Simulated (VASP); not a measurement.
# Ni4H8NO8 (a cell with a defect) in VASP: a series of runs

The runs below take Ni4H8NO8 (a cell with a defect) through single point, with LDA.

Program: VASP 6.6.1. These are calculated values, not measurements. Logs are shortened: lines on timing, memory, paths and dates and some standing lists are left out, and cuts for length are marked.

## Step 1: The cell of the first run

The cell holds a defect, 21 atoms: a = 6.288 Å, b = 6.294 Å, c = 6.720 Å, α = 86.23°, β = 86.03°, γ = 60.04°.

## Step 2: Single point, LDA, collinear spin, ferromagnetic start

The input, INCAR:

```
SYSTEM = Ni4H8NO8
PREC = Accurate
ENCUT = 520
EDIFF = 1E-6
ISMEAR = -1
SIGMA = 0.05
LREAL = Auto
LASPH = .TRUE.
NELM = 150
ALGO = Normal
ISIF = 2
LWAVE = .FALSE.
LCHARG = .FALSE.
ISPIN = 2
MAGMOM = 1.38 1.33 0.72 1.38 0 0 0 0 0 0 0 0 0.08 0.07 0.08 0.07 0.08 0.07 0.07 0.09 1.15
LORBIT = 11
LMAXMIX = 4
NBANDS = 70
```

The input, KPOINTS:

```
Automatic mesh
0
G
  2 2 1
  0 0 0
```

The input, POSCAR:

```
Ni4H8NO8
1.0
    6.2881770000      0.0000000000      0.0000000000
    3.1433160000      5.4528830000      0.0000000000
    0.4656550000      0.2418370000      6.6999830000
Ni H O N
4 8 8 1
Direct
    0.0625139240      0.4513136973     -0.0056268799
    0.0524578574      0.9432654093      0.0007611960
    0.5551479796      0.4483459209      0.0058806119
    0.5556141311      0.9394313558      0.0061641947
    0.3778928164      0.2842833736      0.2842246018
    0.2507900277      0.1059212644      0.7216585475
    0.3804248862      0.6919905879      0.2739708444
    0.3102646898      0.5563547537      0.7061062692
    0.7715549175      0.3318545843      0.2813290720
    0.6964018563      0.2094858098      0.7145242010
    0.9510978038      0.7491004606      0.2672991857
    0.6401377219      0.6331626601      0.7328824566
    0.3799256537      0.2714912164      0.1388958748
    0.2280371264      0.1063741700      0.8665096613
    0.3860040032      0.7586716793      0.1337764588
    0.2574413003      0.5875322600      0.8627932340
    0.8609294459      0.2852570527      0.1378063198
    0.7303399159      0.1357287225      0.8612708420
    0.8882273235      0.7666673443      0.1284033109
    0.7316435339      0.6190458559      0.8597335247
    0.5791279902      0.4472388420      0.4989266391
```

Potentials or basis: VASP PAW LDA potentials, release 64 (Ni, H, O, N).

Started as:

```sh
cat potpaw_LDA.64/Ni/POTCAR potpaw_LDA.64/H/POTCAR potpaw_LDA.64/O/POTCAR potpaw_LDA.64/N/POTCAR > POTCAR
mpirun -np 1 vasp_std > vasp.out
```

OUTCAR:

```text
SYSTEM = Ni4H8NO8
   PREC = Accurate
   ENCUT = 520
   EDIFF = 1E-6
   ISMEAR = -1
   LREAL = Auto
   LASPH = .TRUE.
   NELM = 150
   ISIF = 2
   ISPIN = 2
   LORBIT = 11

 ion  position               nearest neighbor table
   1  0.063  0.451  0.994-  16 1.95  19 1.97  13 2.02  20 2.05  14 2.10  17 2.16   2 3.07
   2  0.052  0.943  0.001-  19 1.98  14 1.99  18 2.03  15 2.06  17 2.11  16 2.18   1 3.07
   3  0.555  0.448  0.006-  17 1.92  16 1.92  15 1.92  18 1.99  13 2.05  20 2.06
   4  0.556  0.939  0.006-  19 2.02  15 2.03  20 2.03  13 2.05  14 2.05  18 2.18
   5  0.378  0.284  0.284-  13 0.98
   6  0.251  0.106  0.722-  14 0.97
   7  0.380  0.692  0.274-  15 1.01
   8  0.310  0.556  0.706-  16 1.08
   9  0.772  0.332  0.281-  17 1.06
  10  0.696  0.209  0.715-  18 1.05
  11  0.951  0.749  0.267-  19 1.02
  12  0.640  0.633  0.733-  20 1.04
  13  0.380  0.271  0.139-   5 0.98   1 2.02   4 2.05   3 2.05
  14  0.228  0.106  0.867-   6 0.97   2 1.99   4 2.05   1 2.10
  15  0.386  0.759  0.134-   7 1.01   3 1.92   4 2.03   2 2.06
  16  0.257  0.588  0.863-   8 1.08   3 1.92   1 1.95   2 2.18
  17  0.861  0.285  0.138-   9 1.06   3 1.92   2 2.11   1 2.16
  18  0.730  0.136  0.861-  10 1.05   3 1.99   2 2.03   4 2.18
  19  0.888  0.767  0.128-  11 1.02   1 1.97   2 1.98   4 2.02
  20  0.732  0.619  0.860-  12 1.04   4 2.03   1 2.05   3 2.06
  21  0.579  0.447  0.499-

  Warning from LATTYP: Got some problem with cell dimensions!
  Tried to take original basis but could not verify dimensions!
  LATTYP: Found a triclinic cell.
 ALAT       =     6.2881770000
 B/A-ratio  =     1.0010478992
 C/A-ratio  =     1.0687513872
 COS(alpha) =     0.0034443908
 COS(beta)  =     0.0692887651
 COS(gamma) =     0.4995993199

  Lattice vectors:

 A1 = (  -6.2881770000,   0.0000000000,   0.0000000000)
 A2 = (  -3.1448610000,   5.4528830000,   0.0000000000)
 A3 = (  -0.4656550000,  -0.2418370000,  -6.6999830000)

Analysis of symmetry for initial positions (statically):
=====================================================================
 Subroutine PRICEL returns:
 Original cell was already a primitive cell.

 Routine SETGRP: Setting up the symmetry group for a
 triclinic supercell.

 Subroutine GETGRP returns: Found  1 space group operations
 (whereof  1 operations were pure point group operations)
 out of a pool of  2 trial point group operations.

The static configuration has the point symmetry C_1 .

Analysis of symmetry for dynamics (positions and initial velocities):
=====================================================================
 Subroutine PRICEL returns:
 Original cell was already a primitive cell.

 Routine SETGRP: Setting up the symmetry group for a
 triclinic supercell.

 Subroutine GETGRP returns: Found  1 space group operations
 (whereof  1 operations were pure point group operations)
 out of a pool of  2 trial point group operations.

The dynamic configuration has the point symmetry C_1 .

Analysis of structural, dynamic, and magnetic symmetry:
=====================================================================
 Subroutine PRICEL returns:
 Original cell was already a primitive cell.

 Routine SETGRP: Setting up the symmetry group for a
 triclinic supercell.

 Subroutine GETGRP returns: Found  1 space group operations
 (whereof  1 operations were pure point group operations)
 out of a pool of  2 trial point group operations.

The overall configuration has the point symmetry C_1 .

 Subroutine INISYM returns: Found  1 space group operations
 (whereof  1 operations are pure point group operations),
 and found     1 'primitive' translations

----------------------------------------------------------------------------------------

                                     Primitive cell

  volume of cell :     229.7337

  direct lattice vectors                    reciprocal lattice vectors
     6.288177000  0.000000000  0.000000000     0.159028602 -0.091672084 -0.007743715
     3.143316000  5.452883000  0.000000000     0.000000000  0.183389227 -0.006619465
[... 43 lines left out ...]
  ---------------------------------------------------
  free energy    TOTEN  =      -118.36499196 eV

  energy without entropy =     -118.25524840  energy(sigma->0) =     -118.31012018

 E-fermi :   1.1829     XC(G=0):  -9.0283

 val. band max:        1.1759772152   @ k =   0.0000   0.0000   0.0000
 cond. band min:       1.2067557014   @ k =   0.5000   0.0000   0.0000
 fundamental gap:      0.0307784862
 Fermi energy:         1.1828852951

 spin component 1

 k-point     1 :       0.0000    0.0000    0.0000
  band No.  band energies     occupation
      1     -19.3804      1.00000
      2     -18.7374      1.00000
      3     -18.6575      1.00000
      4     -18.5610      1.00000
      5     -18.2503      1.00000
      6     -18.1003      1.00000
[... 249 lines left out ...]
     61       7.7457      0.00000
     62       7.9171      0.00000
 Fermi energy:         1.1828852951

 spin component 2

 k-point     1 :       0.0000    0.0000    0.0000
  band No.  band energies     occupation
      1     -19.2085      1.00000
      2     -18.5200      1.00000
      3     -18.4855      1.00000
      4     -18.3183      1.00000
      5     -18.1029      1.00000
      6     -17.9477      1.00000
[... 249 lines left out ...]
     61       7.6323      0.00000
     62       7.9264      0.00000
 [bands above 62 left out]

------------------------ aborting loop because EDIFF is reached ----------------------------------------

  FORCE on cell =-STRESS in cart. coord.  units (eV):
  Direction    XX          YY          ZZ          XY          YZ          ZX
  --------------------------------------------------------------------------------------
  -------------------------------------------------------------------------------------
  Total      -15.0693154    -14.7076557    -10.7583212      1.3580511     -0.6519724     -0.5740816
  in kB     -105.0943742   -102.5721359    -75.0292232      9.4711359     -4.5468975     -4.0036820
  external PRESSURE =     -94.2319111 kB  Pullay stress =       0.0000000 kB

 VOLUME and BASIS-vectors are now :
 -----------------------------------------------------------------------------
  energy-cutoff  :      520.00
  volume of cell :      229.73
      direct lattice vectors                 reciprocal lattice vectors
     6.288177000  0.000000000  0.000000000     0.159028602 -0.091672084 -0.007743715
     3.143316000  5.452883000  0.000000000     0.000000000  0.183389227 -0.006619465
     0.465655000  0.241837000  6.699983000     0.000000000  0.000000000  0.149254110

 POSITION                                       TOTAL-FORCE (eV/Angst)
 -----------------------------------------------------------------------------------
      2.27476      2.70144      6.66228        -0.850362     -1.014116     -0.046368
      3.29520      5.14370      0.00510         0.212480      0.357691     -0.622817
      4.90290      2.44620      0.03940         0.192025     -1.001546     -0.888611
      6.44960      5.12410      0.04130         0.068126      0.297926     -0.168791
      3.40220      1.61890      1.90430         0.060579     -0.105990      0.183383
      2.24600      0.75210      4.83510        -0.156343      0.018335     -0.223694
[... 13 lines left out ...]
      6.94690      3.58350      5.76020        -1.329683      0.627419     -0.755097
      5.27980      2.55940      3.34280        -0.483523     -0.066177      0.065718
 -----------------------------------------------------------------------------------
    total drift:                               -0.009219      0.005792      0.000047

  FREE ENERGIE OF THE ION-ELECTRON SYSTEM (eV)
  ---------------------------------------------------
  free  energy   TOTEN  =      -118.3649919564 eV

  energy  without entropy=     -118.2552483972  energy(sigma->0) =     -118.31012018

 total charge

# of ion       s       p       d       tot
------------------------------------------
    1        0.357   0.458   8.213   9.027
    2        0.353   0.439   8.213   9.005
    3        0.418   0.582   8.239   9.239
    4        0.342   0.428   8.199   8.969
    5        0.593   0.117   0.000   0.710
    6        0.607   0.122   0.000   0.729
[... 13 lines left out ...]
   20        1.551   3.456   0.000   5.007
   21        1.294   2.066   0.000   3.360
--------------------------------------------------
tot         19.510  32.561  32.863  84.934

 magnetization (x)

# of ion       s       p       d       tot
------------------------------------------
    1       -0.001   0.005   1.374   1.379
    2        0.001   0.004   1.331   1.336
    3       -0.003   0.002   0.020   0.019
    4       -0.000   0.004   1.432   1.435
    5        0.002   0.001   0.000   0.002
    6        0.001   0.003   0.000   0.004
[... 13 lines left out ...]
   20        0.014   0.059   0.000   0.073
   21       -0.022  -0.906   0.000  -0.928
--------------------------------------------------
tot          0.124  -0.147   4.157   4.134
```

Run time: 16 min. Hardware: 1 thread of Oxide Virtual Turin-like, shared host; peak memory 0.33 GiB.

Results:

```yaml
Free_energy: -118.3650 eV
Pressure: -9.4 GPa
Largest_force: 1.841 eV/Å
Net_moment: 3.80 μB per cell
Site_moments: Ni +1.38, +1.34, +0.02, +1.44; H +0.00, +0.01; O +0.09, +0.17, +0.10, +0.07; N -0.93 μB
Valence_electrons_inside_the_program's_atomic_spheres: Ni 9.03, 9.01, 9.24, 8.97; H 0.71, 0.73, 0.66, 0.56, 0.59, 0.60, 0.62; O 5.05, 5.07, 5.04, 5.00, 4.99, 5.01; N 3.36
```

Forces in eV/Å, atoms in the order of the input:
```
Ni  -0.850 -1.014 -0.046
Ni   0.212  0.358 -0.623
Ni   0.192 -1.002 -0.889
Ni   0.068  0.298 -0.169
H    0.061 -0.106  0.183
H   -0.156  0.018 -0.224
H    0.683  0.234  0.284
H    0.236  0.315  1.503
H    0.523 -0.286  0.101
H    0.232 -0.328  0.607
H   -1.137  0.154 -1.072
H    1.218 -0.435  0.508
O    0.135 -0.075 -0.063
O    0.391  0.277  0.551
O   -0.705 -0.228  0.402
O    0.338  0.102 -1.807
O   -0.240  0.557  0.529
O   -0.580  0.541 -0.425
O    1.193  0.059  1.338
O   -1.330  0.627 -0.755
N   -0.484 -0.066  0.066
```

Levels at points of the mesh, in eV from the Fermi level:
Spin up:
```csv
k point,band 49,band 50,band 51,band 52,band 53,band 54,band 55,band 56,band 57,band 58
"(0.00, 0.00, 0.00)",-0.29,-0.19,-0.09,-0.04,-0.01,0.32,0.34,0.50,1.89,4.85
"(0.50, 0.00, 0.00)",-0.81,-0.78,-0.25,-0.11,0.03,0.18,0.21,0.43,3.45,3.72
"(0.00, 0.50, 0.00)",-0.88,-0.69,-0.26,-0.13,-0.05,0.21,0.35,0.37,3.36,3.72
"(0.50, 0.50, 0.00)",-0.91,-0.63,-0.27,-0.06,-0.04,0.13,0.33,0.36,3.47,3.74
```
Spin down:
```
           k point  band 44  band 45  band 46  band 47  band 48  band 49  band 50  band 51  band 52  band 53
(0.00, 0.00, 0.00)    -1.06    -0.93    -0.90    -0.87    -0.86     0.03     0.07     0.51     0.80     0.90
(0.50, 0.00, 0.00)    -0.90    -0.87    -0.81    -0.77    -0.71     0.02     0.17     0.53     0.59     0.66
(0.00, 0.50, 0.00)    -0.91    -0.89    -0.81    -0.77    -0.69    -0.01     0.21     0.47     0.60     0.70
(0.50, 0.50, 0.00)    -0.90    -0.89    -0.77    -0.73    -0.68    -0.08     0.17     0.46     0.61     0.67
```

Caveat: the k points lie up to 0.94 Å⁻¹ apart. With open d or f shells a metallic result of LDA can be an artefact of self-interaction; +U or a hybrid may open a gap.

(Continued in part 2 of 2.)
